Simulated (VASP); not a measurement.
The cell holds one Ta (bcc) (110) slab, with vacuum along c, ions free to move until forces fall under 0.03 eV/Å, no reconstruction beyond this cell, dipole correction on.

Given:

```
Ta
1.0
    2.84400     0.00000     0.00000
   -0.94800     2.68135     0.00000
    0.00000     0.00000    24.21559
Ta
4
Cartesian
  1.89600   0.67034   8.73514
  0.00000   2.01101  10.94358
  1.89600   0.67034  13.27200
  0.00000   2.01101  15.48045
```

The numbers are results of PBEsol GGA, VASP's PBE PAW potentials (set 64) (plane waves; VASP 6.6.1), not measurements. Numerical set-up: 400 eV cut-off, 10×10×1 Γ-centred mesh, first-order Methfessel-Paxton smearing of 0.10 eV, potentials Ta_pv.

Unless said otherwise, spin-orbit coupling is left out, though it shifts the bands of the heavy elements here.

```json
{
 "surface_energy": "2.58 J/m²",
 "work_function": "4.96 eV",
 "band gap (on the k-mesh)": "none (metal, semimetal or under 0.01 eV)"
}
```

Measured: work function 4.74 eV (computed value off by +0.22 eV), as given by Richard Tran et al., Surface Science (2019), arXiv:1902.07811.

The cell is a thin slab of four atomic layers with vacuum, built from Ta (bcc): (110) face. Take its surface energy as a rough value.
